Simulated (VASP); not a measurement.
# Lattice of Ti3Pt across functionals and dispersion corrections

Aim: relax Ti3Pt at several levels and hold each cell against experiment. The levels: LDA, PBEsol, r2SCAN, r2SCAN + rVV10, rev-vdW-DF2, optB88-vdW and BLYP + D3(BJ). The start is a cell from a database of measured crystal structures.

Method: LDA; plane waves and PAW (Ti_sv, Pt), in the first sound run; inputs show where later runs differ, in VASP 6.6.1.

Most raw output is cut from this account.

## 1. Set-up

Before any relaxation, the start is as follows. Symmetry: Pm-3n, No. 223, cubic system. Conventional cell: a = 5.030 Å, b = 5.030 Å, c = 5.030 Å, α = 90.00°, β = 90.00°, γ = 90.00°. Ti has 2 Ti at 2.51 to 2.52 Å and 4 Pt at 2.81 Å nearest. Nearest to Pt lie 12 Ti at 2.81 Å. Farther neighbours are not listed.

Coordinates:

```xyz
8
Lattice="5.0300 0.0000 0.0000 0.0000 5.0300 0.0000 0.0000 0.0000 5.0300" Properties=species:S:1:pos:R:3 pbc="T T T"
Ti    1.2575    0.0000    2.5150
Ti    2.5150    3.7725    0.0000
Ti    3.7725    0.0000    2.5150
Ti    2.5150    1.2575    0.0000
Ti    0.0000    2.5150    3.7725
Ti    0.0000    2.5150    1.2575
Pt    0.0000    0.0000    0.0000
Pt    2.5150    2.5150    2.5150
```

## 2. Relaxation with LDA

The start need not lie at this functional's minimum. ISIF = 3 frees volume, shape and positions, and EDIFFG sets the threshold on forces and stress at which the search stops. LDA, the lowest rung, knows the local density alone.

Input file INCAR:

```
SYSTEM = Ti3Pt
PREC = Accurate
ENCUT = 520
EDIFF = 1E-06
NELM = 100
ISMEAR = -1
SIGMA = 0.05
LREAL = .FALSE.
ALGO = Normal
GGA = CA
NBANDS = 57
LASPH = .TRUE.
LORBIT = 11
LWAVE = .FALSE.
LCHARG = .FALSE.
KPAR = 8
IBRION = 2
NSW = 60
ISIF = 3
EDIFFG = -0.01
```

Input file POSCAR:

```
Ti3Pt
1.0
    5.0300000000      0.0000000000      0.0000000000
    0.0000000000      5.0300000000      0.0000000000
    0.0000000000      0.0000000000      5.0300000000
Ti Pt
6 2
Direct
    0.2500000000      0.0000000000      0.5000000000
    0.5000000000      0.7500000000      0.0000000000
    0.7500000000      0.0000000000      0.5000000000
    0.5000000000      0.2500000000      0.0000000000
    0.0000000000      0.5000000000      0.7500000000
    0.0000000000      0.5000000000      0.2500000000
    0.0000000000      0.0000000000      0.0000000000
    0.5000000000      0.5000000000      0.5000000000
```

Input file KPOINTS:

```
Automatic mesh
0
Gamma
4 4 4
0 0 0
```

The projector-augmented-wave data sets are Ti_sv and Pt (PBE family, release 64).

On the command line:

```
$ mpirun -np 8 vasp_std
```

Run time: 38 s. Hardware: 8 MPI ranks of Intel Xeon 6975P-C (Granite Rapids), shared host; peak memory 2.2 GiB; 4.1 min of CPU time.

The k-mesh is coarse for a metal. The PAW data sets were made with PBE, though LDA sets exist; this is a small mismatch. The run keeps the 48 symmetry operations of its start, so it cannot find a distortion of lower symmetry.

Relaxation path:

```csv
step,energy less that of the first step (eV),largest force (eV/Å),pressure (GPa),volume (Å³)
1,0.0000,0.0000,-9.30,127.26
2,0.2526,0.0000,17.35,111.01
3,-0.2134,0.0000,-0.23,120.38
4,-0.2135,0.0000,-0.03,120.24
```

```csv
"conventional cell, symmetrised",before,after,change
a (Å),5.030,4.936,-1.9 %
b (Å),5.030,4.936,-1.9 %
c (Å),5.030,4.936,-1.9 %
volume (Å³/atom),15.91,15.03,-5.5 %
```

Final coordinates:

```xyz
8
Lattice="4.9357 0.0000 0.0000 0.0000 4.9357 0.0000 0.0000 0.0000 4.9357" Properties=species:S:1:pos:R:3 pbc="T T T"
Ti    1.2339    0.0000    2.4679
Ti    2.4679    3.7018    0.0000
Ti    3.7018    0.0000    2.4679
Ti    2.4679    1.2339    0.0000
Ti    0.0000    2.4679    3.7018
Ti    0.0000    2.4679    1.2339
Pt    0.0000    0.0000    0.0000
Pt    2.4679    2.4679    2.4679
```

Numbers from this step:

| Property | Result |
| --- | --- |
| electrons | 92 |
| bands | 57 |
| irreducible k-points | 10 |
| symmetry operations | 48 |
| free energy (TOTEN) | -72.2220 eV |
| energy at zero smearing | -72.1833 eV |
| Fermi energy | 9.788 eV |
| pressure | -0.02875 GPa |
| metallic | yes |
| SCF cycles over all ionic steps | 48 |

It ends with forces that vanish by symmetry and a pressure of -0.03 GPa. The volume lies -5.5 % from that of the database's start, which holds the thermal and zero-point expansion of its experiment. LDA is known to overbind. The conventional cell has a = 4.936 Å.

## 3. Relaxation with PBEsol

This step: PBEsol; plane waves and PAW (Ti_sv, Pt) (VASP 6.6.1).

PBEsol restores the gradient expansion of exchange and is tuned for the cells of solids.

INCAR: that of step 2 with these lines changed.

```diff
@@ -9,3 +9,3 @@
 ALGO = Normal
-GGA = CA
+GGA = PS
 NBANDS = 57
```

POSCAR is that of step 2.

KPOINTS is that of step 2.

On the command line:

```
$ mpirun -np 8 vasp_std
```

Run time: 36 s. Hardware: 8 MPI ranks; peak memory 2.5 GiB.

The PAW data sets were made with PBE, which is usual practice but a small mismatch for other functionals.

Relaxation path:

```csv
step,energy less that of the first step (eV),largest force (eV/Å),pressure (GPa),volume (Å³)
1,0.0000,0.0000,-5.03,127.26
2,0.0577,0.0000,7.90,118.28
3,-0.0629,0.0000,-0.03,123.40
```

```csv
"conventional cell, symmetrised",before,after,change
a (Å),5.030,4.979,-1.0 %
b (Å),5.030,4.979,-1.0 %
c (Å),5.030,4.979,-1.0 %
volume (Å³/atom),15.91,15.42,-3.0 %
```

The relaxed structure:

```xyz
8
Lattice="4.9785 0.0000 0.0000 0.0000 4.9785 0.0000 0.0000 0.0000 4.9785" Properties=species:S:1:pos:R:3 pbc="T T T"
Ti    1.2446    0.0000    2.4893
Ti    2.4893    3.7339    0.0000
Ti    3.7339    0.0000    2.4893
Ti    2.4893    1.2446    0.0000
Ti    0.0000    2.4893    3.7339
Ti    0.0000    2.4893    1.2446
Pt    0.0000    0.0000    0.0000
Pt    2.4893    2.4893    2.4893
```

Numbers from this step:

```
free energy (TOTEN)             : -69.4339 eV
energy at zero smearing         : -69.3949 eV
Fermi energy                    : 9.635 eV
pressure                        : -0.03095 GPa
SCF cycles over all ionic steps : 39
```

It ends at 15.42 Å³/atom, -3.0 % from the start, with -0.03 GPa left. The conventional cell has a = 4.979 Å.

## 4. Relaxation with r2SCAN

This step: r2SCAN; plane waves and PAW (Ti_sv, Pt) (VASP 6.6.1).

r2SCAN adds the kinetic-energy density, costs more than a GGA and is run with LASPH.

INCAR: that of step 3 with these lines changed.

```diff
@@ -9,5 +9,5 @@
 ALGO = Normal
-GGA = PS
+METAGGA = R2SCAN
+LASPH = .TRUE.
 NBANDS = 57
-LASPH = .TRUE.
 LORBIT = 11
```

POSCAR is that of step 3.

KPOINTS is that of step 3.

On the command line:

```
$ mpirun -np 8 vasp_std
```

Wall time 89 s (8 MPI ranks); peak memory 2.6 GiB.

Little changed from the start: no atom moved by 0.005 Å and no cell edge by 0.1 %.

It ends at 15.87 Å³/atom, -0.2 % from the start, with 0.01 GPa left. The conventional cell has a = 5.026 Å.

## 5. Relaxation with r2SCAN + rVV10

This step: r2SCAN with rVV10; plane waves and PAW (Ti_sv, Pt) (VASP 6.6.1).

LUSE_VDW switches on a nonlocal correlation term for dispersion.

INCAR: that of step 4 with these lines changed.

```diff
@@ -10,2 +10,6 @@
 METAGGA = R2SCAN
+LUSE_VDW = .TRUE.
+IVDW_NL = 2
+BPARAM = 11.95
+CPARAM = 0.0093
 LASPH = .TRUE.
```

POSCAR is that of step 4.

KPOINTS is that of step 4.

On the command line:

```
$ mpirun -np 8 vasp_std
```

Run time: 4.7 min. Hardware: 8 MPI ranks; peak memory 4.4 GiB; 30 min of CPU time.

Relaxation path:

```csv
step,energy less that of the first step (eV),largest force (eV/Å),pressure (GPa),volume (Å³)
1,0.0000,0.0000,-1.62,127.26
2,0.0071,0.0000,2.47,124.33
3,-0.0061,0.0000,0.02,126.06
```

```csv
"conventional cell, symmetrised",before,after,change
a (Å),5.030,5.014,-0.3 %
b (Å),5.030,5.014,-0.3 %
c (Å),5.030,5.014,-0.3 %
volume (Å³/atom),15.91,15.76,-0.9 %
```

The relaxed structure:

```cif
data_structure
_symmetry_space_group_name_H-M 'P 1'
_symmetry_Int_Tables_number 1
_cell_length_a 5.0141
_cell_length_b 5.0141
_cell_length_c 5.0141
_cell_angle_alpha 90.000
_cell_angle_beta 90.000
_cell_angle_gamma 90.000
_cell_volume 126.06
loop_
_atom_site_label
_atom_site_type_symbol
_atom_site_fract_x
_atom_site_fract_y
_atom_site_fract_z
_atom_site_occupancy
Ti1 Ti 0.25000 0.00000 0.50000 1
Ti2 Ti 0.50000 0.75000 0.00000 1
Ti3 Ti 0.75000 0.00000 0.50000 1
Ti4 Ti 0.50000 0.25000 0.00000 1
Ti5 Ti 0.00000 0.50000 0.75000 1
Ti6 Ti 0.00000 0.50000 0.25000 1
Pt7 Pt 0.00000 0.00000 0.00000 1
Pt8 Pt 0.50000 0.50000 0.50000 1
```

It ends at 15.76 Å³/atom, -0.9 % from the start, with 0.02 GPa left. The conventional cell has a = 5.014 Å. Against plain r2SCAN, the dispersion term moves a by -0.2 %.

## 6. Relaxation with rev-vdW-DF2

This step: rev-vdW-DF2; plane waves and PAW (Ti_sv, Pt) (VASP 6.6.1).

rev-vdW-DF2 revises the exchange of vdW-DF2 for solids.

INCAR: that of step 5 with these lines changed.

```diff
@@ -9,7 +9,8 @@
 ALGO = Normal
-METAGGA = R2SCAN
+GGA = MK
+AGGAC = 0
 LUSE_VDW = .TRUE.
-IVDW_NL = 2
-BPARAM = 11.95
-CPARAM = 0.0093
+PARAM1 = 0.1234
+PARAM2 = 0.711357
+ZAB_VDW = -1.8867
 LASPH = .TRUE.
```

POSCAR is that of step 5.

KPOINTS is that of step 5.

On the command line:

```
$ mpirun -np 8 vasp_std
```

Wall time 3.5 min (8 MPI ranks); peak memory 5.2 GiB; 23 min of CPU time.

It ends at 15.70 Å³/atom, -1.3 % from the start, with 0.01 GPa left. The conventional cell has a = 5.008 Å.

## 7. Relaxation with optB88-vdW

This step: optB88-vdW; plane waves and PAW (Ti_sv, Pt) (VASP 6.6.1).

optB88-vdW pairs nonlocal correlation with a B88-type exchange refitted to the binding of molecular dimers.

INCAR: that of step 6 with these lines changed.

```diff
@@ -9,8 +9,7 @@
 ALGO = Normal
-GGA = MK
+GGA = BO
 AGGAC = 0
 LUSE_VDW = .TRUE.
-PARAM1 = 0.1234
-PARAM2 = 0.711357
-ZAB_VDW = -1.8867
+PARAM1 = 0.1833333333
+PARAM2 = 0.22
 LASPH = .TRUE.
```

POSCAR is that of step 6.

KPOINTS is that of step 6.

On the command line:

```
$ mpirun -np 8 vasp_std
```

Elapsed: 3.1 min, on 8 MPI ranks; peak memory 5.2 GiB; 20 min of CPU time.

It ends at 15.89 Å³/atom, -0.1 % from the start, with 0.01 GPa left. The conventional cell has a = 5.028 Å.

## 8. Relaxation with BLYP + D3(BJ)

This step: BLYP with D3(BJ); plane waves and PAW (Ti_sv, Pt) (VASP 6.6.1).

BLYP comes from molecular chemistry and underbinds dense solids. A dispersion term adds the long-range attraction that semilocal functionals lack. D3 with Becke-Johnson damping keeps a finite attraction at short range.

Input file INCAR:

```
SYSTEM = Ti3Pt
PREC = Accurate
ENCUT = 520
EDIFF = 1E-06
NELM = 100
ISMEAR = -1
SIGMA = 0.05
LREAL = .FALSE.
ALGO = Normal
GGA = B5
ALDAX = 1
AGGAX = 1
AGGAC = 1
ALDAC = 0
IVDW = 12
VDW_S6 = 1
VDW_S8 = 2.6996
VDW_A1 = 0.4298
VDW_A2 = 4.2359
NBANDS = 57
LASPH = .TRUE.
LORBIT = 11
LWAVE = .FALSE.
LCHARG = .FALSE.
KPAR = 8
IBRION = 2
NSW = 60
ISIF = 3
EDIFFG = -0.01
```

POSCAR is that of step 7.

KPOINTS is that of step 7.

On the command line:

```
$ mpirun -np 8 vasp_std
```

Wall time 99 s (8 MPI ranks); peak memory 2.6 GiB; 11 min of CPU time.

Dispersion corrections of this kind ignore metallic screening and tend to overbind metals.

It ends at 14.96 Å³/atom, -6.0 % from the start, with -0.03 GPa left. The conventional cell has a = 4.928 Å.

## 9. The cells as a table

This step: relaxed cells at several levels; plane waves and PAW (VASP 6.6.1).

Derived from the runs above.

Lengths are those of the conventional cell; cost is the wall time of each run, as given at its step, times its ranks, without the set-up around it. Results by level, by row:

```csv
level,volume (Å³/atom),change from the start (%),a (Å),cost (core minutes)
LDA,15.03,-5.5,4.936,5.07
PBEsol,15.42,-3,4.979,4.8
r2SCAN,15.87,-0.2,5.026,11.9
r2SCAN + rVV10,15.76,-0.9,5.014,37.6
rev-vdW-DF2,15.7,-1.3,5.008,28.1
optB88-vdW,15.89,-0.1,5.028,24.9
BLYP + D3(BJ),14.96,-6,4.928,13.2
```

## 10. Outcome

```yaml
volume_lda: 15.03 Å³/atom
volume_pbesol: 15.42 Å³/atom
volume_r2scan: 15.87 Å³/atom
volume_r2scan_rvv10: 15.76 Å³/atom
volume_rev_vdw_df2: 15.70 Å³/atom
volume_optb88_vdw: 15.89 Å³/atom
volume_blyp_d3_bj: 14.96 Å³/atom
```

**Reading.** For Ti3Pt the levels give volumes between 14.96 Å³/atom (BLYP + D3(BJ)) and 15.89 Å³/atom (optB88-vdW), a spread of 6.2 %, while the cost of the finished runs spans a factor of 7.8. Against the volume of the start, a cell from experiment, optB88-vdW comes nearest (-0.1 %) and BLYP + D3(BJ) lies farthest (-6.0 %); thermal expansion is in that cell alone. Within 2 % of it: r2SCAN, r2SCAN + rVV10, rev-vdW-DF2 and optB88-vdW. The costs hold the number of ionic steps as well as the price of the functional. Adding rVV10 to r2SCAN changes the volume by -0.7 % (a by -0.2 %). Pairwise corrections of the D and TS kind ignore the screening in a metal, so they may overbind here. Within 0.02 Å all end in space group Pm-3n; the runs can't lower the symmetry of the start. The k-sampling is coarse for a metal, so the Fermi level, pressures and the shape of the cell carry errors. Spin-orbit coupling is left out. Each is a single relaxation on the plane waves of the start cell, so larger changes of volume carry a basis-set error that was not tested here. Zero-point and thermal expansion are not included.

[Lines on the potential files, build, host, timing and source positions are cut from VASP's logs without a mark.]

[Logs are printed without paths, hosts, clocks, repeated set-up lines and the standing remarks that a program may print on its own settings, such as how far it seeks lower states.]

[Hosts, paths, dates, database ids (printed as entryN), source tags and the programs' standing remarks are cut or masked in the printed files.]

[A measured line is paired with the nearest computed mode of its activity, which favours agreement.]

[In band tables of VASP the shares of atoms and orbitals are scaled to a sum of 1 inside the atoms' spheres.]
